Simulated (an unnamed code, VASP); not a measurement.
# TaC: VASP beside the unnamed code, part 2 of 2

One calculation is typed for both programs; each brings its own data sets. How far apart do they land? The cell is taken from a series of runs on this material, whose earlier steps may have relaxed, scaled, displaced or heated it; both programs get it as it stands.

VASP 6.6.1 and the unnamed code.

So far: The starting structure; the unnamed code: zone-centre phonons, PBEsol, pair 1; VASP: zone-centre phonons, PBEsol, pair 1; Differences.

### 5. VASP: zone-centre phonons, PBEsol, pair 2

Level of this step: PBEsol; plane waves and PAW (C, Ta_pv) (VASP).

Second derivatives magnify differences that forces hide, and they need a tight electronic threshold. The cell compared in this pair holds 21.44 Å³, against 21.00 Å³ for the pair before.

Contents of INCAR:

```
SYSTEM = TaC
PREC = Accurate
ENCUT = 600
EDIFF = 1E-08
NELM = 120
ISMEAR = 1
SIGMA = 0.2
LREAL = .FALSE.
ALGO = Normal
GGA = PS
NBANDS = 13
LASPH = .TRUE.
LORBIT = 11
LWAVE = .FALSE.
LCHARG = .FALSE.
ISIF = 2
IBRION = 8
GGA_COMPAT = .FALSE.
KPAR = 2
```

Contents of POSCAR:

```
TaC
1.0
    0.0000000000      2.2048632354      2.2048632354
    2.2048632354      0.0000000000      2.2048632354
    2.2048632354      2.2048632354      0.0000000000
C Ta
1 1
Direct
    0.5000000000      0.5000000000      0.5000000000
    0.0000000000      0.0000000000      0.0000000000
```

Contents of KPOINTS:

```
Automatic mesh
0
Gamma
16 16 16
0 0 0
```

The projector-augmented-wave data sets are C and Ta_pv (PBE family, release 64).

Run with:

```bash
$ mpirun -np 2 vasp_std
```

Numbers of over 12 decimals in the logs are rounded to 6 here.

The log of the run:

```text
[banner, memory and clock lines left out]
running    2 mpi-ranks, on    1 nodes
[...]
[... a notice as in an earlier step ...]

 LDA part: xc-table for (Slater+PW92), standard interpolation
 POSCAR, INCAR and KPOINTS ok, starting setup
[...]
entering main loop
       N       E                     dE             d eps       ncg     rms          rms(c)
DAV:   1     0.876639375173E+02    0.87664E+02   -0.86780E+03  3770   0.127E+03
DAV:   2    -0.237432073722E+02   -0.11141E+03   -0.10691E+03  4495   0.322E+02
DAV:   3    -0.267369078358E+02   -0.29937E+01   -0.29611E+01  4668   0.467E+01
DAV:   4    -0.267585611720E+02   -0.21653E-01   -0.21656E-01  4135   0.421E+00
[...]
DAV:  13    -0.235143541432E+02    0.41007E-06   -0.34398E-07  4582   0.524E-03    0.302E-03
DAV:  14    -0.235143541223E+02    0.20944E-07   -0.79078E-08  4510   0.214E-03    0.256E-04
DAV:  15    -0.235143541305E+02   -0.82184E-08   -0.28401E-09  2060   0.491E-04
   1 F= -.23514354E+02 E0= -.23515266E+02  d E =0.273639E-02
[...]
RMM:  11    -0.121437869766E+00   -0.69389E-07   -0.12421E-09 17001   0.285E-05    0.214E-06
RMM:  12    -0.121437892021E+00   -0.22255E-07    0.16589E-09 16953   0.103E-05    0.103E-06
RMM:  13    -0.121437892653E+00   -0.63184E-09   -0.22485E-10 11961   0.329E-06    0.698E-07
 first order change of Fermi-energy   0.11982E-03
 force on displaced ion       1 direction 1 : -14.333   0.000   0.000
 Linear response progress:
  Degree of freedom:   2/  2
       N       E                     dE             d eps       ncg     rms          rms(c)
RMM:   1    -0.140692635610E+00   -0.14069E+00    0.10871E+01  9401   0.265E+01
RMM:   2    -0.169798493042E+00   -0.29106E-01   -0.27171E-02 13910   0.159E+00    0.121E-01
RMM:   3    -0.168831535379E+00    0.96696E-03   -0.19934E-03 16633   0.347E-01    0.597E-02
RMM:   4    -0.168052381641E+00    0.77915E-03   -0.26025E-04 17552   0.128E-01    0.203E-02
[...]
RMM:  10    -0.167789101971E+00   -0.30312E-06   -0.17286E-07 18219   0.324E-04    0.146E-05
RMM:  11    -0.167789251271E+00   -0.14930E-06   -0.12820E-07 19225   0.170E-04    0.187E-06
RMM:  12    -0.167789258890E+00   -0.76191E-08   -0.46874E-08 18681   0.930E-05    0.209E-06
 first order change of Fermi-energy   0.25909E-03
 force on displaced ion       2 direction 1 : -14.330   0.000   0.000
 Linear response finished
```

OUTCAR, selected parts (step 5):

```text
  Total        1.0881896      1.0881896      1.0881896      0.0000000      0.0000000      0.0000000
  in kB       81.3280165     81.3280165     81.3280165      0.0000000      0.0000000      0.0000000
  external PRESSURE =      81.3280165 kB  Pullay stress =       0.0000000 kB

 POSITION                                       TOTAL-FORCE (eV/Angst)
 -----------------------------------------------------------------------------------
      2.20486      2.20486      2.20486        -0.000000      0.000000      0.000000
      0.00000      0.00000      0.00000         0.000000     -0.000000     -0.000000
 -----------------------------------------------------------------------------------
    total drift:                                0.000000      0.000000      0.000000

[... 1 part as in an earlier step ...]

[... 1 further part left out ...]
```

### 6. The unnamed code: zone-centre phonons, PBEsol, pair 2

The same cell, functional, mesh and smearing now go to the unnamed code, which takes its cutoff from its data sets.

The cell is taken from a series of runs on this material, whose earlier steps may have relaxed, scaled, displaced or heated it; both programs get it as it stands.

Contents of input.yaml:

```yaml
crystal:
  lattice:
    - [0.0, 2.2048632354, 2.2048632354]
    - [2.2048632354, 0.0, 2.2048632354]
    - [2.2048632354, 2.2048632354, 0.0]
  atoms:
    - { symbol: C, position: [0.5, 0.5, 0.5] }
    - { symbol: Ta, position: [0.0, 0.0, 0.0] }
kpoints:
  mp_grid: { grid: [16, 16, 16] }
hamiltonian:
  xc: pbesol
  pseudopotentials: { kind: paw, paw: { folder: soft_1 }, xc_functional: pbe }
scf:
  occupations: { method: methfessel_paxton, width: 0.2 }
output:
  eigenvalues: true
phonons:
  method: dfpt
```

Run with:

```bash
$ dft run input.yaml --threads 4 --pin off --max-ram 10240MiB --backend cpu --events-out ev --progress --plain --runs-dir out
```

The log of the run:

```text
[...]
Crystal: 2 atoms, lattice volume = 21.438 Å³
Basis set: ecut = 420 eV, 411 PW (Γ), exchange–correlation on 48×48×48 points (8 copies of the dense FFT grid, shifted against one another)
Bands: 13, of which v1, the nominal top of the filled ones, is band 9 counted from 1 (8 counted from 0)
Symmetry: 48 space group operations
k-points: 349 of 4096 (irreducible under 8 space group operations, time reversal used)
[...]
k-point 2: bands = [... 5 lower, 17.3731, 17.8908, 17.8908, 19.7186, 19.7186, 20.7395, 23.3748, 23.3748, ... 4 higher]
  k-point 348: bands = [... 5 lower, 15.0026, 15.3540, 15.3540, 22.1026, 22.1026, 24.7574, 25.6426, 27.2045, ... 4 higher]
[...]
ASR residual: 1.637e-5 → 0.000e0 eV/Å²; symmetrization residual: 2.317e-8 eV/Å²
  ASR residual per site (eV/Å²): 1.64e-5 3.64e-6
  Γ frequencies (cm⁻¹): 0.00 0.00 0.00 587.12 587.12 587.12
[...]
[key lines of the parts left out:]
SCF converged after 9 iterations
Free energy (F): -10055.452900 eV
Fermi energy:    20.393514 eV
```

Run time: 11 s. Hardware: 4 threads of Intel Xeon at 2.70GHz, shared host; peak memory 0.63 GiB.

### 7. Side by side

What differs besides the data sets and the points named for the pairs above, as far as they apply: the data sets hold 17 valence electrons in the unnamed code (on its PAW soft_1 files) and 15 in VASP. Total energies have different zeros and are not compared.

Compared:

| quantity | unnamed code | VASP | difference |
| --- | --- | --- | --- |
| optical mode 1 to 3 (cm⁻¹) | 587.1 | 588.3 | -0.19 % |

Modes are paired by rising frequency, not by their patterns, so a pair may set unlike modes beside each other; they are those without the splitting of longitudinal modes.

### 8. The unnamed code: zone-centre phonons, PBEsol, pair 3

Second derivatives magnify differences that forces hide, and they need a tight electronic threshold. The cell compared in this pair holds 21.66 Å³, against 21.44 Å³ for the pair before.

The cell is taken from a series of runs on this material, whose earlier steps may have relaxed, scaled, displaced or heated it; both programs get it as it stands.

input.yaml, the sections that differ from step 6:

```yaml
crystal:
  lattice:
    - [0.0, 2.2123374052, 2.2123374052]
    - [2.2123374052, 0.0, 2.2123374052]
    - [2.2123374052, 2.2123374052, 0.0]
  atoms:
    - { symbol: C, position: [0.5, 0.5, 0.5] }
    - { symbol: Ta, position: [0.0, 0.0, 0.0] }
# kpoints, hamiltonian, scf, output, phonons: as in step 6
```

The log of the run:

```text
[...]
Crystal: 2 atoms, lattice volume = 21.656 Å³
Basis set: ecut = 420 eV, 411 PW (Γ), exchange–correlation on 48×48×48 points (8 copies of the dense FFT grid, shifted against one another)
Bands: 13, of which v1, the nominal top of the filled ones, is band 9 counted from 1 (8 counted from 0)
Symmetry: 48 space group operations
k-points: 349 of 4096 (irreducible under 8 space group operations, time reversal used)
[...]
k-point 2: bands = [... 5 lower, 17.1782, 17.6940, 17.6940, 19.5059, 19.5059, 20.5128, 23.1175, 23.1175, ... 4 higher]
  k-point 348: bands = [... 5 lower, 14.8237, 15.1587, 15.1587, 21.8603, 21.8603, 24.4674, 25.3337, 26.8650, ... 4 higher]
[...]
ASR residual: 1.797e-4 → 0.000e0 eV/Å²; symmetrization residual: 8.991e-8 eV/Å²
  ASR residual per site (eV/Å²): 1.80e-4 5.85e-5
  Γ frequencies (cm⁻¹): 0.00 0.00 0.00 575.96 575.96 575.96
[...]
[key lines of the parts left out:]
SCF converged after 8 iterations
Free energy (F): -10055.460245 eV
Fermi energy:    20.172713 eV
```

The job ended after 13 s (4 threads of Intel Xeon at 2.70GHz, shared host; peak memory 0.63 GiB).

### 9. VASP: zone-centre phonons, PBEsol, pair 3

The same cell, functional, mesh and smearing now go to VASP, with its own data sets.

INCAR is that of step 5.

Contents of POSCAR:

```
TaC
1.0
    0.0000000000      2.2123374052      2.2123374052
    2.2123374052      0.0000000000      2.2123374052
    2.2123374052      2.2123374052      0.0000000000
C Ta
1 1
Direct
    0.5000000000      0.5000000000      0.5000000000
    0.0000000000      0.0000000000      0.0000000000
```

KPOINTS is that of step 5.

Run with:

```bash
$ mpirun -np 2 vasp_std
```

The log of the run:

```text
[... set-up lines as in an earlier step ...]
 entering main loop
       N       E                     dE             d eps       ncg     rms          rms(c)
DAV:   1     0.859798555465E+02    0.85980E+02   -0.86684E+03  3770   0.127E+03
DAV:   2    -0.239049350359E+02   -0.10988E+03   -0.10508E+03  4550   0.318E+02
DAV:   3    -0.267487263928E+02   -0.28438E+01   -0.28120E+01  4586   0.456E+01
DAV:   4    -0.267688165331E+02   -0.20090E-01   -0.19999E-01  4135   0.411E+00
[...]
DAV:  13    -0.235230726799E+02    0.40457E-06   -0.31450E-07  4587   0.506E-03    0.302E-03
DAV:  14    -0.235230726632E+02    0.16659E-07   -0.72928E-08  4515   0.209E-03    0.289E-04
DAV:  15    -0.235230726700E+02   -0.67471E-08   -0.27799E-09  2070   0.475E-04
   1 F= -.23523073E+02 E0= -.23524013E+02  d E =0.281963E-02
 Linear response reoptimize wavefunctions to high precision
DAV:   1    -0.235230726710E+02   -0.10502E-08   -0.39816E-10  2400   0.182E-04
DAV:   2    -0.235230726710E+02    0.15916E-11   -0.40326E-11  1935   0.555E-05
 Linear response DOF=           2
 Linear response progress:
[...]
RMM:  11    -0.121180565273E+00   -0.71211E-07   -0.69923E-09 17060   0.276E-05    0.199E-06
RMM:  12    -0.121180585842E+00   -0.20569E-07    0.11579E-10 16935   0.101E-05    0.949E-07
RMM:  13    -0.121180585997E+00   -0.15576E-09   -0.15434E-10 11803   0.323E-06    0.683E-07
 first order change of Fermi-energy   0.11249E-03
 force on displaced ion       1 direction 1 : -13.793   0.000   0.000
 Linear response progress:
  Degree of freedom:   2/  2
       N       E                     dE             d eps       ncg     rms          rms(c)
RMM:   1    -0.141165764459E+00   -0.14117E+00    0.10884E+01  9400   0.265E+01
RMM:   2    -0.170204249209E+00   -0.29038E-01   -0.27465E-02 13959   0.160E+00    0.120E-01
RMM:   3    -0.169225454565E+00    0.97879E-03   -0.19414E-03 16606   0.339E-01    0.594E-02
RMM:   4    -0.168444947816E+00    0.78051E-03   -0.26031E-04 17595   0.127E-01    0.204E-02
[...]
RMM:  14    -0.168180557474E+00   -0.50933E-07   -0.63861E-09 16019   0.398E-05    0.403E-06
RMM:  15    -0.168180605815E+00   -0.48342E-07   -0.80967E-09 16909   0.270E-05    0.143E-06
RMM:  16    -0.168180612516E+00   -0.67001E-08   -0.50799E-10 14666   0.143E-05    0.138E-06
 first order change of Fermi-energy   0.27696E-03
 force on displaced ion       2 direction 1 : -13.790   0.000   0.000
 Linear response finished
```

Parts of OUTCAR (step 9):

```text
  Total        0.5892905      0.5892905      0.5892905      0.0000000     -0.0000000      0.0000000
  in kB       43.5969361     43.5969361     43.5969361      0.0000000     -0.0000000      0.0000000
  external PRESSURE =      43.5969361 kB  Pullay stress =       0.0000000 kB

 POSITION                                       TOTAL-FORCE (eV/Angst)
 -----------------------------------------------------------------------------------
      2.21234      2.21234      2.21234        -0.000000      0.000000     -0.000000
      0.00000      0.00000      0.00000         0.000000     -0.000000      0.000000
 -----------------------------------------------------------------------------------
    total drift:                                0.000000      0.000000      0.000000

[... 1 part as in an earlier step ...]

[... 1 further part left out ...]
```

### 10. Side by side

What differs besides the data sets and the points named for the pairs above, as far as they apply: the data sets hold 17 valence electrons in the unnamed code (on its PAW soft_1 files) and 15 in VASP. Total energies have different zeros and are not compared.

The two programs side by side:

| quantity | unnamed code | VASP | difference |
| --- | --- | --- | --- |
| optical mode 1 to 3 (cm⁻¹) | 576.0 | 577.1 | -0.19 % |

Modes are paired by rising frequency, not by their patterns, so a pair may set unlike modes beside each other; they are those without the splitting of longitudinal modes.

### 11. Results

| Property | Result |
| --- | --- |
| r.m.s. difference of the optical zone-centre modes, each program's sorted by frequency (zone-centre phonons, PBEsol, pair 1) | 1.2 cm⁻¹ |
| r.m.s. difference of the optical zone-centre modes, each program's sorted by frequency (zone-centre phonons, PBEsol, pair 2) | 1.1 cm⁻¹ |
| r.m.s. difference of the optical zone-centre modes, each program's sorted by frequency (zone-centre phonons, PBEsol, pair 3) | 1.1 cm⁻¹ |

**Reading.** The r.m.s. difference of the optical zone-centre modes, each program's sorted by frequency is 1.2 cm⁻¹ (zone-centre phonons, PBEsol, pair 1). The data sets hold unlike numbers of valence electrons (17 in the unnamed code and 15 in VASP), so part of the differences may come from the potentials. How closely two codes agree says nothing of how well the functional describes the real material.

[Lines on the potential files, build, host, timing and source positions are cut from VASP's logs without a mark.]

[Logs are printed without paths, hosts, clocks, repeated set-up lines and the standing remarks that a program may print on its own settings, such as how far it seeks lower states.]

[Hosts, paths, dates, database ids (printed as entryN), source tags and the programs' standing remarks are cut or masked in the printed files.]

[VASP runs that did not converge can be left out without a line of their own.]
